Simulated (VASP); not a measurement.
# ZrPbO3 (P4/mmm) in VASP: further runs, part 2 of 3

VASP 6.6.1. The steps go on from the part before.

### 3 Single point, r2SCAN (strain -0.030 along x and y, +0.030 along z)

The input, POSCAR:

```
ZrPbO3
1.0
    4.0347637711      0.0000000000      0.0000000000
    0.0000000000      4.0347637711      0.0000000000
    0.0000000000      0.0000000000      4.2843367879
Zr Pb O
1 1 3
Direct
    0.0000000000      0.0000000000      0.0000000000
    0.5000000000      0.5000000000      0.5000000000
    0.5000000000      0.0000000000      0.0000000000
    0.0000000000      0.0000000000      0.5000000000
    0.0000000000      0.5000000000      0.0000000000
```

The input, INCAR.step1:

```
SYSTEM = ZrPbO3
PREC = Accurate
ENCUT = 520
ISMEAR = 0
SIGMA = 0.05
LREAL = .FALSE.
LASPH = .TRUE.
NELM = 80
NBANDS = 30
GGA = PE
ALGO = Normal
EDIFF = 1E-4
LWAVE = .TRUE.
LCHARG = .FALSE.
```

The input, INCAR.step2:

```
SYSTEM = ZrPbO3
PREC = Accurate
ENCUT = 520
EDIFF = 1E-7
ISMEAR = 0
SIGMA = 0.05
LREAL = .FALSE.
LASPH = .TRUE.
NELM = 80
ALGO = Normal
ISIF = 2
LWAVE = .FALSE.
LCHARG = .FALSE.
METAGGA = R2SCAN
LMIXTAU = .TRUE.
NBANDS = 30
ISTART = 1
```

The input, KPOINTS:

```
regular mesh
0
G
  6 6 6
  0 0 0
```

Potentials or basis: VASP PAW PBE potentials, release 64 (Zr_sv, Pb_d, O).

Started as:

```bash
$ cat potpaw_PBE.64/Zr_sv/POTCAR potpaw_PBE.64/Pb_d/POTCAR potpaw_PBE.64/O/POTCAR > POTCAR
$ cp INCAR.step1 INCAR
$ mpirun -np 1 vasp_std > vasp.out
$ cp INCAR.step2 INCAR
$ mpirun -np 1 vasp_std > vasp.out
```

OUTCAR:

```text
SYSTEM = ZrPbO3
   PREC = Accurate
   ENCUT = 520
   EDIFF = 1E-7
   ISMEAR = 0
   LREAL = .FALSE.
   LASPH = .TRUE.
   NELM = 80
   ISIF = 2
   METAGGA = R2SCAN
   ISTART = 1

 ion  position               nearest neighbor table
   1  0.000  0.000  0.000-   3 2.02   5 2.02   5 2.02   3 2.02   4 2.14   4 2.14   2 3.57   2 3.57
                             2 3.57   2 3.57   2 3.57   2 3.57   2 3.57   2 3.57
   2  0.500  0.500  0.500-   4 2.85   4 2.85   4 2.85   4 2.85   5 2.94   3 2.94   3 2.94   3 2.94
                             5 2.94   5 2.94   5 2.94   3 2.94   1 3.57   1 3.57   1 3.57   1 3.57
   3  0.500  0.000  0.000-   1 2.02   1 2.02   2 2.94   2 2.94   2 2.94   2 2.94
   4  0.000  0.000  0.500-   1 2.14   1 2.14   2 2.85   2 2.85   2 2.85   2 2.85
   5  0.000  0.500  0.000-   1 2.02   1 2.02   2 2.94   2 2.94   2 2.94   2 2.94

  LATTYP: Found a simple tetragonal cell.
 ALAT       =     4.0347637711
 C/A-ratio  =     1.0618556701

  Lattice vectors:

 A1 = (   4.0347637711,   0.0000000000,   0.0000000000)
 A2 = (   0.0000000000,   4.0347637711,   0.0000000000)
 A3 = (   0.0000000000,   0.0000000000,   4.2843367879)

Analysis of symmetry for initial positions (statically):
=====================================================================
 Subroutine PRICEL returns:
 Original cell was already a primitive cell.

 Routine SETGRP: Setting up the symmetry group for a
 simple tetragonal supercell.

 Subroutine GETGRP returns: Found 16 space group operations
 (whereof 16 operations were pure point group operations)
 out of a pool of 16 trial point group operations.

The static configuration has the point symmetry D_4h.

Analysis of symmetry for dynamics (positions and initial velocities):
=====================================================================
 Subroutine PRICEL returns:
 Original cell was already a primitive cell.

 Routine SETGRP: Setting up the symmetry group for a
 simple tetragonal supercell.
[... 130 lines left out ...]
     AMIX     =   0.40;   BMIX     =  1.00
     AMIX_MAG =   1.60;   BMIX_MAG =  1.00
  volume/ion in A,a.u.               =      13.95        94.13
  Fermi-wavevector in a.u.,A,eV,Ry     =   1.404060  2.653289 26.822328  1.971386
  Thomas-Fermi vector in A             =   2.526660
   LORBIT       =      0    0 simple, 1 ext, 2 COOP (PROOUT), +10 PAW based schemes
   METAGGA = R2SCAN    functional components
   LHFCALC =     F    Hartree Fock is set to
   AEXX    =    0.0000 exact exchange contribution
   IVDW    =     0    specifies the selected vdW correction
   LEPSILON=     F    determine dielectric tensor
   LRPA    =     F    only Hartree local field effects (RPA)
 non-spin polarized calculation
 Gauss-broadening in eV      SIGMA  =   0.05
  energy-cutoff  :      520.00
  volume of cell :       69.75
 maximum number of plane-waves:      1920
   NGX = 15   NGY = 15   NGZ = 15

 number of electron      43.9999990 magnetization

 Free energy of the ion-electron system (eV)
  ---------------------------------------------------
  ext. energy  EPLUGINS =         0.00000000
  ---------------------------------------------------
  free energy    TOTEN  =      -110.18300076 eV

  energy without entropy =     -110.18300076  energy(sigma->0) =     -110.18300076

 E-fermi :   5.8660     XC(G=0): -11.7545

 val. band max:        5.5907559847   @ k =   0.5000   0.0000   0.0000
 cond. band min:       8.2540584682   @ k =   0.5000   0.0000   0.0000
 fundamental gap:      2.6633024835
 Fermi energy:         5.8659705853

 k-point     1 :       0.0000    0.0000    0.0000
  band No.  band energies     occupation
      1     -42.7880      2.00000
      2     -20.3376      2.00000
      3     -20.3376      2.00000
      4     -20.2394      2.00000
      5     -12.4346      2.00000
      6     -12.0679      2.00000
[... 781 lines left out ...]
     29      15.2221      0.00000
     30      17.6186      0.00000

 [... further k-points ...]

------------------------ aborting loop because EDIFF is reached ----------------------------------------

  FORCE on cell =-STRESS in cart. coord.  units (eV):
  Direction    XX          YY          ZZ          XY          YZ          ZX
  --------------------------------------------------------------------------------------
  -------------------------------------------------------------------------------------
  Total        5.2404791      5.2404791     -1.2514673      0.0000000     -0.0000000      0.0000000
  in kB      120.3820535    120.3820535    -28.7481736      0.0000000     -0.0000000      0.0000000
  external PRESSURE =      70.6719778 kB  Pullay stress =       0.0000000 kB

 VOLUME and BASIS-vectors are now :
 -----------------------------------------------------------------------------
  energy-cutoff  :      520.00
  volume of cell :       69.75
      direct lattice vectors                 reciprocal lattice vectors
     4.034763771  0.000000000  0.000000000     0.247845985  0.000000000  0.000000000
     0.000000000  4.034763771  0.000000000     0.000000000  0.247845985  0.000000000
     0.000000000  0.000000000  4.284336788     0.000000000  0.000000000  0.233408355

 POSITION                                       TOTAL-FORCE (eV/Angst)
 -----------------------------------------------------------------------------------
      0.00000      0.00000      0.00000         0.000000      0.000000      0.000000
      2.01738      2.01738      2.14217         0.000000      0.000000      0.000000
      2.01738      0.00000      0.00000         0.000000      0.000000      0.000000
      0.00000      0.00000      2.14217         0.000000      0.000000      0.000000
      0.00000      2.01738      0.00000         0.000000      0.000000      0.000000
 -----------------------------------------------------------------------------------
    total drift:                                0.000000     -0.000000      0.000000

  FREE ENERGIE OF THE ION-ELECTRON SYSTEM (eV)
  ---------------------------------------------------
  free  energy   TOTEN  =      -110.1830007628 eV

  energy  without entropy=     -110.1830007628  energy(sigma->0) =     -110.18300076
```

OUTCAR.step1:

```text
SYSTEM = ZrPbO3
   PREC = Accurate
   ENCUT = 520
   ISMEAR = 0
   LREAL = .FALSE.
   LASPH = .TRUE.
[... 1027 lines left out ...]
      2.01738      0.00000      0.00000         0.000000      0.000000      0.000000
      0.00000      0.00000      2.14217         0.000000      0.000000      0.000000
      0.00000      2.01738      0.00000         0.000000      0.000000      0.000000
 -----------------------------------------------------------------------------------
    total drift:                                0.000000     -0.000000      0.000000

  FREE ENERGIE OF THE ION-ELECTRON SYSTEM (eV)
  ---------------------------------------------------
  free  energy   TOTEN  =       -38.9643047635 eV

  energy  without entropy=      -38.9643047635  energy(sigma->0) =      -38.96430476
```

OSZICAR.step1:

```text
N       E                     dE             d eps       ncg     rms          rms(c)
DAV:   1     0.536454639460E+03    0.53645E+03   -0.23093E+04  2400   0.170E+03
DAV:   2     0.140216312069E+02   -0.52243E+03   -0.48920E+03  2656   0.480E+02
DAV:   3    -0.442214544432E+02   -0.58243E+02   -0.56764E+02  2926   0.166E+02
DAV:   4    -0.473549550699E+02   -0.31335E+01   -0.31254E+01  4022   0.345E+01
DAV:   5    -0.474240406768E+02   -0.69086E-01   -0.69057E-01  3104   0.423E+00    0.322E+01
DAV:   6    -0.391657685840E+02    0.82583E+01   -0.38772E+01  3246   0.413E+01    0.123E+01
DAV:   7    -0.390225561659E+02    0.14321E+00   -0.28864E+00  3070   0.103E+01    0.100E+01
DAV:   8    -0.389846897863E+02    0.37866E-01   -0.53104E-01  3474   0.702E+00    0.345E+00
DAV:   9    -0.389635458901E+02    0.21144E-01   -0.95181E-02  3138   0.221E+00    0.607E-01
DAV:  10    -0.389639482722E+02   -0.40238E-03   -0.87027E-03  3358   0.855E-01    0.490E-01
DAV:  11    -0.389643316936E+02   -0.38342E-03   -0.17060E-03  3168   0.372E-01    0.103E-01
DAV:  12    -0.389643047635E+02    0.26930E-04   -0.15707E-04  2026   0.165E-01
   1 F= -.38964305E+02 E0= -.38964305E+02  d E =-.241094E-24
```

Run time: 2.2 min. Hardware: 1 thread of Intel Xeon 6975P-C (Granite Rapids), shared host; peak memory 0.23 GiB.

What came out:

```
Free energy            : -110.1830 eV
Pressure               : 7.1 GPa
Band gap on the k mesh : 2.66 eV
```

Levels at points of the mesh, in eV from the valence-band top:
| k point | band 19 | band 20 | band 21 | band 22 | band 23 | band 24 | band 25 | band 26 |
| --- | --- | --- | --- | --- | --- | --- | --- | --- |
| (0.00, 0.00, 0.00) | -1.21 | -0.70 | -0.45 | -0.45 | 4.14 | 4.14 | 4.29 | 6.74 |
| (0.50, 0.00, 0.00) | -1.50 | -0.75 | -0.51 | 0.00 | 2.66 | 4.21 | 5.44 | 5.76 |
| (0.50, 0.50, 0.00) | -2.52 | -2.12 | -1.15 | -0.06 | 4.46 | 5.12 | 5.12 | 6.72 |
| (0.00, 0.00, 0.50) | -1.50 | -0.50 | -0.50 | -0.31 | 3.00 | 4.31 | 5.47 | 5.47 |
| (0.50, 0.00, 0.50) | -1.97 | -1.55 | -0.75 | -0.18 | 4.62 | 4.90 | 5.00 | 6.01 |
| (0.50, 0.50, 0.50) | -3.59 | -0.31 | -0.31 | -0.08 | 6.20 | 6.21 | 6.21 | 7.76 |

Caveat: the cell differs from its parent crystal (strain -0.030 along x and y, +0.030 along z); the cell stands under pressure; the PAW data sets were made with another functional, which shifts forces and pressure a little; spin-orbit coupling is left out, which moves the levels of the heavy elements. A k mesh can miss the band edges.

### 4 Single point, r2SCAN (strain +0.000 along x and y, -0.030 along z)

Edit POSCAR of step 3 so:

```diff
@@ -2,5 +2,5 @@
 1.0
-    4.0347637711      0.0000000000      0.0000000000
-    0.0000000000      4.0347637711      0.0000000000
-    0.0000000000      0.0000000000      4.2843367879
+    4.1595502795      0.0000000000      0.0000000000
+    0.0000000000      4.1595502795      0.0000000000
+    0.0000000000      0.0000000000      4.0347637711
 Zr Pb O
```

The input, INCAR.step1:

```
PREC     = Accurate       # precision mode
ENCUT    = 520            # plane-wave cutoff, eV
ISMEAR   = 0              # smearing method
SIGMA    = 0.05           # smearing width, eV
LREAL    = F              # projectors in reciprocal space
LASPH    = T              # aspherical terms in the spheres
NELM     = 80             # most SCF steps
NBANDS   = 30             # bands
GGA      = PE             # functional
ALGO     = Normal         # electronic algorithm
EDIFF    = 1E-4           # SCF threshold, eV
LWAVE    = T              # write WAVECAR
LCHARG   = F              # write CHGCAR
```

The input, INCAR.step2:

```
PREC     = Accurate       # precision mode
ENCUT    = 520            # plane-wave cutoff, eV
EDIFF    = 1E-7           # SCF threshold, eV
ISMEAR   = 0              # smearing method
SIGMA    = 0.05           # smearing width, eV
LREAL    = F              # projectors in reciprocal space
LASPH    = T              # aspherical terms in the spheres
NELM     = 80             # most SCF steps
ALGO     = Normal         # electronic algorithm
ISIF     = 2              # what is computed and relaxed
LWAVE    = F              # write WAVECAR
LCHARG   = F              # write CHGCAR
METAGGA  = R2SCAN         # meta-GGA
LMIXTAU  = T            
NBANDS   = 30             # bands
ISTART   = 1
```

The input, KPOINTS:

```
Automatic mesh
0
Gamma
  6 6 6
```

Started as:

```bash
$ cat potpaw_PBE.64/Zr_sv/POTCAR potpaw_PBE.64/Pb_d/POTCAR potpaw_PBE.64/O/POTCAR > POTCAR
$ cp INCAR.step1 INCAR
$ mpirun -np 1 vasp_std > vasp.out
$ cp INCAR.step2 INCAR
$ mpirun -np 1 vasp_std > vasp.out
```

It took 4.1 min on 1 thread of AMD EPYC 7R13 (Zen 3), shared host; peak memory 0.2 GiB.

It converged, with:

```
Free energy            : -110.2812 eV
Pressure               : 6.1 GPa
Band gap on the k mesh : 2.69 eV
```

Stress tensor (GPa, compression positive):
```
 3.25  0.00  0.00
 0.00  3.25  0.00
 0.00  0.00 11.84
```

Levels at points of the mesh, in eV from the valence-band top:
```tsv
k point	band 20	band 21	band 22	band 23	band 24	band 25
(0.00, 0.00, 0.00)	-0.57	-0.57	-0.43	4.15	4.24	4.24
(0.50, 0.00, 0.00)	-0.62	-0.48	-0.12	2.88	4.27	5.53
(0.50, 0.50, 0.00)	-1.44	-0.73	-0.18	4.82	4.82	5.02
(0.00, 0.00, 0.50)	-0.62	-0.62	0.00	2.69	4.22	5.61
(0.50, 0.00, 0.50)	-1.78	-0.95	-0.10	4.74	4.88	5.07
(0.50, 0.50, 0.50)	-0.21	-0.15	-0.15	6.18	6.25	6.25
```

Caveat: the cell differs from its parent crystal (strain +0.000 along x and y, -0.030 along z); the cell stands under pressure; the PAW data sets were made with another functional, which shifts forces and pressure a little; spin-orbit coupling is left out, which moves the levels of the heavy elements. A k mesh can miss the band edges.

### 5 Single point, r2SCAN (strain -0.015 along x and y, +0.000 along z)

Edit POSCAR of step 4 so:

```diff
@@ -2,5 +2,5 @@
 1.0
-    4.1595502795      0.0000000000      0.0000000000
-    0.0000000000      4.1595502795      0.0000000000
-    0.0000000000      0.0000000000      4.0347637711
+    4.0971570253      0.0000000000      0.0000000000
+    0.0000000000      4.0971570253      0.0000000000
+    0.0000000000      0.0000000000      4.1595502795
 Zr Pb O
```

The input, INCAR.step1:

```
SYSTEM = ZrPbO3
PREC = Accurate
ENCUT = 520
ISMEAR = 0
SIGMA = 0.05
LREAL = .False.
LASPH = .True.
NELM = 100
NBANDS = 30
GGA = PE
ALGO = Normal
EDIFF = 1E-4
LWAVE = .True.
LCHARG = .False.
```

The input, INCAR.step2:

```
SYSTEM = ZrPbO3
PREC = Accurate
ENCUT = 520
EDIFF = 1E-6
ISMEAR = 0
SIGMA = 0.05
LREAL = .False.
LASPH = .True.
NELM = 100
ALGO = Normal
ISIF = 2
LWAVE = .False.
LCHARG = .False.
METAGGA = R2SCAN
LMIXTAU = .True.
NBANDS = 30
ISTART = 1
```

The input, KPOINTS:

```
regular mesh
0
Gamma
  6 6 6
  0 0 0
```

Potentials or basis: VASP PAW PBE potentials, release 64 (Zr_sv, Pb_d, O).

Started as:

```bash
$ cat potpaw_PBE.64/Zr_sv/POTCAR potpaw_PBE.64/Pb_d/POTCAR potpaw_PBE.64/O/POTCAR > POTCAR
$ cp INCAR.step1 INCAR
$ mpirun -np 1 vasp_std > vasp.out
$ cp INCAR.step2 INCAR
$ mpirun -np 1 vasp_std > vasp.out
```

OUTCAR:

```text
SYSTEM = ZrPbO3
   PREC = Accurate
   ENCUT = 520
   EDIFF = 1E-6
   ISMEAR = 0
   LREAL = .False.
   LASPH = .True.
   NELM = 100
   ISIF = 2
   METAGGA = R2SCAN
   ISTART = 1

 ion  position               nearest neighbor table
   1  0.000  0.000  0.000-   3 2.05   5 2.05   5 2.05   3 2.05   4 2.08   4 2.08   2 3.57   2 3.57
                             2 3.57   2 3.57   2 3.57   2 3.57   2 3.57   2 3.57
[... 1001 lines left out ...]
  --------------------------------------------------------------------------------------
  -------------------------------------------------------------------------------------
  Total        3.1292704      3.1292704      1.4049192      0.0000000     -0.0000000      0.0000000
  in kB       71.8029157     71.8029157     32.2366823      0.0000000     -0.0000000      0.0000000
  external PRESSURE =      58.6141712 kB  Pullay stress =       0.0000000 kB

 VOLUME and BASIS-vectors are now :
 -----------------------------------------------------------------------------
  energy-cutoff  :      520.00
  volume of cell :       69.83
      direct lattice vectors                 reciprocal lattice vectors
     4.097157025  0.000000000  0.000000000     0.244071680  0.000000000  0.000000000
     0.000000000  4.097157025  0.000000000     0.000000000  0.244071680  0.000000000
     0.000000000  0.000000000  4.159550280     0.000000000  0.000000000  0.240410605

 POSITION                                       TOTAL-FORCE (eV/Angst)
 -----------------------------------------------------------------------------------
      0.00000      0.00000      0.00000         0.000000      0.000000      0.000000
      2.04858      2.04858      2.07978         0.000000      0.000000      0.000000
      2.04858      0.00000      0.00000         0.000000      0.000000      0.000000
      0.00000      0.00000      2.07978         0.000000      0.000000      0.000000
      0.00000      2.04858      0.00000         0.000000      0.000000      0.000000
 -----------------------------------------------------------------------------------
    total drift:                                0.000000     -0.000000      0.000000

  FREE ENERGIE OF THE ION-ELECTRON SYSTEM (eV)
  ---------------------------------------------------
  free  energy   TOTEN  =      -110.3103390054 eV

  energy  without entropy=     -110.3103390054  energy(sigma->0) =     -110.31033901
```

Wall time 3.5 min (1 thread of AMD EPYC 7R13 (Zen 3), shared host); peak memory 0.2 GiB.

Results:

```
Free energy            : -110.3103 eV
Pressure               : 5.9 GPa
Band gap on the k mesh : 2.85 eV
```

Stress tensor (GPa, compression positive):
```
7.18 0.00 0.00
0.00 7.18 0.00
0.00 0.00 3.22
```

Levels at points of the mesh, in eV from the valence-band top:
```tsv
k point	band 20	band 21	band 22	band 23	band 24	band 25
(0.00, 0.00, 0.00)	-0.51	-0.45	-0.45	4.25	4.25	4.29
(0.50, 0.00, 0.00)	-0.56	-0.50	0.00	2.85	4.30	5.64
(0.50, 0.50, 0.00)	-1.71	-0.89	-0.04	4.79	5.04	5.04
(0.00, 0.00, 0.50)	-0.49	-0.49	-0.07	2.94	4.33	5.66
(0.50, 0.00, 0.50)	-1.55	-0.79	-0.08	4.92	4.93	5.00
(0.50, 0.50, 0.50)	-0.11	-0.11	-0.07	6.28	6.28	6.29
```

Caveat: the cell differs from its parent crystal (strain -0.015 along x and y, +0.000 along z); the cell stands under pressure; the PAW data sets were made with another functional, which shifts forces and pressure a little; spin-orbit coupling is left out, which moves the levels of the heavy elements. A k mesh can miss the band edges.

(Continued in part 3 of 3.)
